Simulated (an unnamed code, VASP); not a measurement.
## MoSe2 in two plane-wave programs

Aim: how closely do two programs agree when they are given the same cell, functional and k mesh? The cell is taken from a series of runs on this material, whose earlier steps may have relaxed, scaled, displaced or heated it; both programs get it as it stands.

Calculated with the unnamed code; plane waves, with VASP 6.6.1 beside it; PBE with D4.

### 1. Starting point

Symmetry: P6_3/mmc, No. 194, hexagonal system. The conventional cell has a = 3.281 Å, b = 3.281 Å, c = 12.801 Å, α = 90.00°, β = 90.00°, γ = 120.00°. Nearest to Mo lie 6 Se at 2.53 Å. Nearest to Se lie 3 Mo at 2.53 Å. Farther neighbours and most contacts between anions are not listed.

Structure file:

```
Mo Se
1.0
     3.28085    0.00000    0.00000
    -1.64042    2.84130    0.00000
     0.00000    0.00000   12.80129
Mo Se
2 4
Cartesian
  0.0000 1.8942 3.2003
  1.6404 0.9471 9.6010
  0.0000 1.8942 7.9275
  1.6404 0.9471 1.5269
  0.0000 1.8942 11.2744
  1.6404 0.9471 4.8738
```

### 2. VASP: zone-centre phonons, PBE with D4

Second derivatives magnify differences that forces hide, and they need a tight electronic threshold.

Lines of VASP's logs that name or quote its potential files are left out.

File INCAR:

```
SYSTEM = MoSe2
PREC = Accurate
ENCUT = 500
EDIFF = 1E-08
NELM = 120
ISMEAR = 0
SIGMA = 0.01
LREAL = .FALSE.
ALGO = Normal
GGA = PE
IVDW = 13
NBANDS = 32
LASPH = .TRUE.
LORBIT = 11
LWAVE = .FALSE.
LCHARG = .FALSE.
ISIF = 2
IBRION = 6
NFREE = 2
POTIM = 0.015
NSW = 1
GGA_COMPAT = .FALSE.
EFERMI = MIDGAP
KPAR = 2
```

File POSCAR:

```
MoSe2
1.0
    3.2808495562      0.0000000000      0.0000000000
   -1.6404247781      2.8412990616      0.0000000000
    0.0000000000      0.0000000000     12.8012893617
Mo Se
2 4
Direct
    0.3333333333      0.6666666667      0.2500000000
    0.6666666667      0.3333333333      0.7500000000
    0.3333333333      0.6666666667      0.6192746593
    0.6666666667      0.3333333333      0.1192746593
    0.3333333333      0.6666666667      0.8807253407
    0.6666666667      0.3333333333      0.3807253407
```

File KPOINTS:

```
Automatic mesh
0
Gamma
12 12 3
0 0 0
```

PAW data sets: Mo_sv and Se (PBE family, release 64).

The run is started by

```bash
mpirun -np 2 vasp_std
```

Numbers of over 12 decimals in the logs are rounded to 6 here.

Log:

```text
[banner, memory and clock lines left out]
running    2 mpi-ranks, on    1 nodes
 distrk:  each k-point on    1 cores,    2 groups
 distr:  one band on    1 cores,    1 groups

 POSCAR found type information on POSCAR MoSe
 POSCAR found :  2 types and       6 ions
 LDA part: xc-table for (Slater+PW92), standard interpolation
 POSCAR, INCAR and KPOINTS ok, starting setup
 FFT: planning ... GRIDC
 FFT: planning ... GRID_SOFT
 FFT: planning ... GRID
 WAVECAR not read
 entering main loop
       N       E                     dE             d eps       ncg     rms          rms(c)
DAV:   1     0.429905950445E+03    0.42991E+03   -0.28430E+04  2728   0.147E+03
DAV:   2    -0.184713792765E+02   -0.44838E+03   -0.43692E+03  2984   0.371E+02
DAV:   3    -0.413197169321E+02   -0.22848E+02   -0.22603E+02  3088   0.726E+01
DAV:   4    -0.417654082131E+02   -0.44569E+00   -0.44453E+00  2920   0.989E+00
DAV:   5    -0.417743015559E+02   -0.88933E-02   -0.88877E-02  3200   0.124E+00    0.251E+01
DAV:   6    -0.405657666111E+02    0.12085E+01   -0.14008E+01  2648   0.200E+01    0.754E+00
DAV:   7    -0.402009969291E+02    0.36477E+00   -0.91678E+00  2696   0.141E+01    0.667E+00
DAV:   8    -0.398306034111E+02    0.37039E+00   -0.14059E+00  2952   0.625E+00    0.175E+00
DAV:   9    -0.398357547894E+02   -0.51514E-02   -0.13455E-01  3088   0.180E+00    0.100E+00
DAV:  10    -0.398307998173E+02    0.49550E-02   -0.28116E-02  3048   0.987E-01    0.140E-01
DAV:  11    -0.398310566022E+02   -0.25678E-03   -0.11167E-03  2992   0.176E-01    0.558E-02
DAV:  12    -0.398310443011E+02    0.12301E-04   -0.25364E-04  3088   0.917E-02    0.160E-02
DAV:  13    -0.398310595385E+02   -0.15237E-04   -0.39325E-05  2872   0.328E-02    0.141E-02
DAV:  14    -0.398310601504E+02   -0.61183E-06   -0.91953E-06  3192   0.158E-02    0.241E-03
DAV:  15    -0.398310601898E+02   -0.39432E-07   -0.31504E-07  2640   0.261E-03    0.303E-03
DAV:  16    -0.398310602007E+02   -0.10903E-07   -0.14847E-07  2880   0.198E-03    0.335E-04
DAV:  17    -0.398310601926E+02    0.81072E-08   -0.64293E-09  1968   0.421E-04
   1 F= -.42685384E+02 E0= -.42685384E+02  d E =0.000000E+00
[... from here on, the cycles between the ionic steps are left out ...]
   2 F= -.42683409E+02 E0= -.42683409E+02  d E =0.000000E+00
   3 F= -.42683410E+02 E0= -.42683410E+02  d E =0.000000E+00
   4 F= -.42682377E+02 E0= -.42682377E+02  d E =0.000000E+00
   5 F= -.42682377E+02 E0= -.42682377E+02  d E =0.000000E+00
   6 F= -.42684440E+02 E0= -.42684440E+02  d E =0.000000E+00
   7 F= -.42684440E+02 E0= -.42684440E+02  d E =0.000000E+00
   8 F= -.42683076E+02 E0= -.42683076E+02  d E =0.000000E+00
 Finite differences progress:
  Degree of freedom:   4/  4
  Displacement:        1/  2
  Total:               7/  8
 bond charge predicted
       N       E                     dE             d eps       ncg     rms          rms(c)
DAV:   1    -0.398282759016E+02    0.42869E-03   -0.69619E-01  3216   0.300E+00    0.497E-01
DAV:   2    -0.398300362825E+02   -0.17604E-02   -0.22566E-02  3976   0.589E-01    0.226E-01
DAV:   3    -0.398299944554E+02    0.41827E-04   -0.38580E-04  3520   0.112E-01    0.126E-01
DAV:   4    -0.398299852959E+02    0.91594E-05   -0.15740E-04  4080   0.632E-02    0.264E-02
DAV:   5    -0.398299757173E+02    0.95786E-05   -0.69232E-05  4040   0.507E-02    0.101E-02
DAV:   6    -0.398299747194E+02    0.99793E-06   -0.75308E-06  4096   0.141E-02    0.460E-03
DAV:   7    -0.398299746716E+02    0.47765E-07   -0.60898E-07  3832   0.362E-03    0.282E-03
DAV:   8    -0.398299745817E+02    0.89947E-07   -0.13270E-07  3488   0.238E-03    0.580E-04
DAV:   9    -0.398299745899E+02   -0.82100E-08   -0.30029E-08  3064   0.847E-04
   9 F= -.42684256E+02 E0= -.42684256E+02  d E =0.000000E+00
 Finite differences progress:
  Degree of freedom:   4/  4
  Displacement:        2/  2
  Total:               8/  8
```

From OUTCAR (step 2):

```text
ion  position               nearest neighbor table
   1  0.333  0.667  0.250-   4 2.53   6 2.53   4 2.53   6 2.53   4 2.53   6 2.53
   2  0.667  0.333  0.750-   3 2.53   5 2.53   3 2.53   5 2.53   3 2.53   5 2.53
   3  0.333  0.667  0.619-   2 2.53   2 2.53   2 2.53
   4  0.667  0.333  0.119-   1 2.53   1 2.53   1 2.53
   5  0.333  0.667  0.881-   2 2.53   2 2.53   2 2.53
   6  0.667  0.333  0.381-   1 2.53   1 2.53   1 2.53

  LATTYP: Found a hexagonal cell.
 ALAT       =     3.2808495562
 C/A-ratio  =     3.9018215076

 Subroutine GETGRP returns: Found 24 space group operations
 (whereof 12 operations were pure point group operations)

The static configuration has the point symmetry D_3d.
 The point group associated with its full space group is D_6h.

 Found     38 irreducible k-points:

   k-points           NKPTS =     38   k-points in BZ     NKDIM =     38   number of bands    NBANDS=     32

   dimension x,y,z NGX =    24 NGY =   24 NGZ =   96
   dimension x,y,z NGXF=    48 NGYF=   48 NGZF=  192

   ENCUT  =  500.0 eV  36.75 Ry    6.06 a.u.   5.98  5.98 23.34*2*pi/ulx,y,z

   NELECT =      52.0000    total number of electrons

 k-points in reciprocal lattice and weights: Automatic mesh
   0.00000000  0.00000000  0.00000000       0.002
   0.08333333 -0.00000000  0.00000000       0.014
   0.16666667 -0.00000000  0.00000000       0.014
   0.25000000 -0.00000000  0.00000000       0.014
   0.33333333 -0.00000000  0.00000000       0.014
   0.41666667 -0.00000000  0.00000000       0.014
   0.50000000 -0.00000000  0.00000000       0.007
   0.08333333  0.08333333  0.00000000       0.014
   0.16666667  0.08333333  0.00000000       0.028
[...]
0.33333333  0.25000000  0.33333333       0.056
   0.33333333  0.33333333  0.33333333       0.009

 average (electrostatic) potential at core
       1 -75.3189       2 -75.3171       3 -51.8873       4 -51.8949       5 -51.8862
       6 -51.8974

 E-fermi :   7.0102

 k-point     1 :       0.0000    0.0000    0.0000
  band No.  band energies     occupation
    ...
     22       5.1656      2.00000
     23       5.1656      2.00000
     24       5.4502      2.00000
     25       5.9047      2.00000
     26       6.6137      2.00000
     27       9.0920      0.00000
     28       9.0920      0.00000
     29       9.1750      0.00000
     30       9.1750      0.00000
     31       9.2397      0.00000
    ...

 k-point     2 :       0.0833   -0.0000    0.0000
  band No.  band energies     occupation
    ...
     22       5.0084      2.00000
     23       5.1479      2.00000
     24       5.4772      2.00000
     25       6.0474      2.00000
     26       6.4439      2.00000
     27       8.8857      0.00000
     28       8.9048      0.00000
     29       8.9594      0.00000
     30       9.0599      0.00000
     31       9.0707      0.00000
    ...

 k-point     3 :       0.1667   -0.0000    0.0000
  band No.  band energies     occupation
    ...
     22       4.6379      2.00000
     23       4.9628      2.00000
     24       5.4922      2.00000
     25       5.8307      2.00000
     26       5.9542      2.00000
     27       8.1774      0.00000
     28       8.5377      0.00000
     29       8.7079      0.00000
     30       8.7490      0.00000
     31       8.9452      0.00000
    ...

  FREE ENERGIE OF THE ION-ELECTRON SYSTEM (eV)
  ---------------------------------------------------
  free  energy   TOTEN  =       -42.6842558839 eV

  energy  without entropy=      -42.6842558839  energy(sigma->0) =      -42.68425588

 Eigenvectors and eigenvalues of the dynamical matrix
 ----------------------------------------------------

   1 f  =   10.509265 THz    66.031660 2PiTHz  350.551353 cm-1    43.462809 meV
             X         Y         Z           dx          dy          dz
     -0.000000  1.894199  3.200322     0.000000   -0.000000   -0.554854
      1.640425  0.947100  9.600967    -0.000000    0.000000    0.554854
     -0.000000  1.894199  7.927514     0.000000   -0.000000   -0.309949
      1.640425  0.947100  1.526869    -0.000000    0.000000    0.309949
     -0.000000  1.894199 11.274420     0.000000   -0.000000   -0.309949
      1.640425  0.947100  4.873775    -0.000000    0.000000    0.309949

   2 f  =   10.397766 THz    65.331090 2PiTHz  346.832140 cm-1    43.001685 meV
             X         Y         Z           dx          dy          dz
     -0.000000  1.894199  3.200322     0.000000    0.000000    0.557778
      1.640425  0.947100  9.600967    -0.000000    0.000000    0.557778
     -0.000000  1.894199  7.927514     0.000000   -0.000000   -0.307314
      1.640425  0.947100  1.526869    -0.000000   -0.000000   -0.307314
     -0.000000  1.894199 11.274420     0.000000   -0.000000   -0.307314
      1.640425  0.947100  4.873775    -0.000000   -0.000000   -0.307314

   3 f  =    8.468035 THz    53.206232 2PiTHz  282.463236 cm-1    35.020962 meV
             X         Y         Z           dx          dy          dz
     -0.000000  1.894199  3.200322     0.557818   -0.000002   -0.000000
      1.640425  0.947100  9.600967     0.557818   -0.000002   -0.000000
     -0.000000  1.894199  7.927514    -0.307277    0.000001    0.000000
      1.640425  0.947100  1.526869    -0.307277    0.000001   -0.000000
     -0.000000  1.894199 11.274420    -0.307277    0.000001   -0.000000
      1.640425  0.947100  4.873775    -0.307277    0.000001    0.000000

   4 f  =    8.468035 THz    53.206232 2PiTHz  282.463236 cm-1    35.020962 meV
             X         Y         Z           dx          dy          dz
     -0.000000  1.894199  3.200322     0.000002    0.557818   -0.000000
      1.640425  0.947100  9.600967     0.000002    0.557818    0.000000
     -0.000000  1.894199  7.927514    -0.000001   -0.307277    0.000000
      1.640425  0.947100  1.526869    -0.000001   -0.307277    0.000000
     -0.000000  1.894199 11.274420    -0.000001   -0.307277    0.000000
      1.640425  0.947100  4.873775    -0.000001   -0.307277    0.000000

   5 f  =    8.461480 THz    53.165044 2PiTHz  282.244579 cm-1    34.993852 meV
             X         Y         Z           dx          dy          dz
     -0.000000  1.894199  3.200322     0.558363   -0.000001   -0.000000
      1.640425  0.947100  9.600967    -0.558363    0.000001   -0.000000
     -0.000000  1.894199  7.927514     0.306783   -0.000001   -0.000000
      1.640425  0.947100  1.526869    -0.306783    0.000001   -0.000000
     -0.000000  1.894199 11.274420     0.306783   -0.000001    0.000000
      1.640425  0.947100  4.873775    -0.306783    0.000001    0.000000

   6 f  =    8.461480 THz    53.165044 2PiTHz  282.244579 cm-1    34.993852 meV
             X         Y         Z           dx          dy          dz
     -0.000000  1.894199  3.200322    -0.000001   -0.558363   -0.000000
      1.640425  0.947100  9.600967     0.000001    0.558363   -0.000000
     -0.000000  1.894199  7.927514    -0.000001   -0.306783    0.000000
      1.640425  0.947100  1.526869     0.000001    0.306783   -0.000000
     -0.000000  1.894199 11.274420    -0.000001   -0.306783    0.000000
      1.640425  0.947100  4.873775     0.000001    0.306783   -0.000000

   7 f  =    7.309348 THz    45.925988 2PiTHz  243.813606 cm-1    30.229021 meV
             X         Y         Z           dx          dy          dz
     -0.000000  1.894199  3.200322    -0.000000   -0.000000   -0.000000
      1.640425  0.947100  9.600967     0.000000    0.000000   -0.000000
     -0.000000  1.894199  7.927514    -0.000000   -0.000000   -0.500000
      1.640425  0.947100  1.526869     0.000000    0.000000   -0.500000
     -0.000000  1.894199 11.274420     0.000000    0.000000    0.500000
      1.640425  0.947100  4.873775    -0.000000   -0.000000    0.500000

   8 f  =    7.140820 THz    44.867098 2PiTHz  238.192131 cm-1    29.532047 meV
             X         Y         Z           dx          dy          dz
     -0.000000  1.894199  3.200322     0.000000   -0.000000    0.000000
      1.640425  0.947100  9.600967    -0.000000   -0.000000    0.000000
     -0.000000  1.894199  7.927514     0.000000    0.000000    0.500000
      1.640425  0.947100  1.526869    -0.000000    0.000000   -0.500000
     -0.000000  1.894199 11.274420    -0.000000   -0.000000   -0.500000
      1.640425  0.947100  4.873775     0.000000   -0.000000    0.500000

   9 f  =    5.014940 THz    31.509796 2PiTHz  167.280384 cm-1    20.740115 meV
             X         Y         Z           dx          dy          dz
     -0.000000  1.894199  3.200322     0.000000   -0.000000   -0.000000
      1.640425  0.947100  9.600967    -0.000000    0.000000    0.000000
     -0.000000  1.894199  7.927514     0.500000   -0.000003   -0.000000
      1.640425  0.947100  1.526869     0.500000   -0.000003   -0.000000
     -0.000000  1.894199 11.274420    -0.500000    0.000003    0.000000
      1.640425  0.947100  4.873775    -0.500000    0.000003   -0.000000

  10 f  =    5.014940 THz    31.509796 2PiTHz  167.280384 cm-1    20.740115 meV
             X         Y         Z           dx          dy          dz
     -0.000000  1.894199  3.200322    -0.000000    0.000000    0.000000
      1.640425  0.947100  9.600967     0.000000    0.000000    0.000000
     -0.000000  1.894199  7.927514     0.000003    0.500000    0.000000
      1.640425  0.947100  1.526869     0.000003    0.500000    0.000000
     -0.000000  1.894199 11.274420    -0.000003   -0.500000    0.000000
      1.640425  0.947100  4.873775    -0.000003   -0.500000   -0.000000

  11 f  =    4.953776 THz    31.125492 2PiTHz  165.240178 cm-1    20.487162 meV
             X         Y         Z           dx          dy          dz
     -0.000000  1.894199  3.200322     0.000000    0.000000    0.000000
      1.640425  0.947100  9.600967     0.000000   -0.000000   -0.000000
     -0.000000  1.894199  7.927514    -0.500000   -0.000001    0.000000
      1.640425  0.947100  1.526869     0.500000    0.000001   -0.000000
     -0.000000  1.894199 11.274420     0.500000    0.000001   -0.000000
      1.640425  0.947100  4.873775    -0.500000   -0.000001    0.000000

  12 f  =    4.953776 THz    31.125492 2PiTHz  165.240178 cm-1    20.487162 meV
             X         Y         Z           dx          dy          dz
     -0.000000  1.894199  3.200322     0.000000   -0.000000   -0.000000
      1.640425  0.947100  9.600967    -0.000000   -0.000000    0.000000
     -0.000000  1.894199  7.927514    -0.000001    0.500000    0.000000
      1.640425  0.947100  1.526869     0.000001   -0.500000   -0.000000
     -0.000000  1.894199 11.274420     0.000001   -0.500000    0.000000
      1.640425  0.947100  4.873775    -0.000001    0.500000    0.000000

  13 f  =    1.468992 THz     9.229950 2PiTHz   49.000306 cm-1     6.075261 meV
             X         Y         Z           dx          dy          dz
     -0.000000  1.894199  3.200322    -0.000000   -0.000000    0.438334
      1.640425  0.947100  9.600967     0.000000    0.000000   -0.438334
     -0.000000  1.894199  7.927514     0.000000    0.000000   -0.392341
      1.640425  0.947100  1.526869    -0.000000   -0.000000    0.392341
     -0.000000  1.894199 11.274420     0.000000    0.000000   -0.392341
      1.640425  0.947100  4.873775    -0.000000   -0.000000    0.392341
    [... 42 further lines ...]
      1.640425  0.947100  1.526869    -0.392062    0.043220   -0.000000
     -0.000000  1.894199 11.274420    -0.392062    0.043220   -0.000000
      1.640425  0.947100  4.873775    -0.392062    0.043220   -0.000000

 ELASTIC MODULI CONTR FROM IONIC RELAXATION (kBar)
 Direction    XX          YY          ZZ          XY          YZ          ZX
 --------------------------------------------------------------------------------
 XX        -360.7624   -208.1425   -769.6971     -0.0000     -0.0000     -0.0000
 YY        -208.1425   -360.7624   -769.6971     -0.0000      0.0000      0.0000
 ZZ        -769.6971   -769.6971  -2082.7162     -0.0000      0.0000     -0.0000
 XY          -0.0000     -0.0000     -0.0000    -76.3100      0.0000      0.0000
 YZ          -0.0000      0.0000      0.0000      0.0000  -1067.8048     -0.0000
 ZX          -0.0000      0.0000     -0.0000     -0.0000     -0.0000  -1067.8032
 --------------------------------------------------------------------------------

 total charge
# of ion       s       p       d       tot
------------------------------------------
    1        2.273   6.185   3.951  12.409
    2        2.273   6.185   3.951  12.409
    3        1.481   2.328   0.065   3.873
    4        1.481   2.328   0.065   3.873
    5        1.481   2.328   0.065   3.873
    6        1.481   2.328   0.065   3.873
--------------------------------------------------
tot         10.469  21.682   8.161  40.312

[... 1 further part left out ...]
```

CONTCAR:

```
MoSe2
   1.00000000000000
     3.2808495562000002    0.0000000000000000    0.0000000000000000
    -1.6404247781000001    2.8412990616000000    0.0000000000000000
     0.0000000000000000    0.0000000000000000   12.8012893617000003
  Mo              Se
     2     4
Direct
     0.3333333332999970    0.6666666667000030    0.2500000000000000
     0.6666666667000030    0.3333333332999970    0.7500000000000000
     0.3333333332999970    0.6666666667000030    0.6181029023326964
     0.6666666667000030    0.3333333332999970    0.1192746592999967
     0.3333333332999970    0.6666666667000030    0.8807253407000033
     0.6666666667000030    0.3333333332999970    0.3807253407000033
```

This run has no spin polarisation, so a moment on Mo, if there is one, isn't seen.

Levels, forces or a CONTCAR printed for this step are those of its last displaced cell, not of the structure at rest.

(Part 1 of 2 ends here.)

[Lines on the potential files, build, host, timing and source positions are cut from VASP's logs without a mark.]

[Logs are printed without paths, hosts, clocks, repeated set-up lines and the standing remarks that a program may print on its own settings, such as how far it seeks lower states.]

[Hosts, paths, dates, database ids (printed as entryN), source tags and the programs' standing remarks are cut or masked in the printed files.]

[VASP runs that did not converge can be left out without a line of their own.]
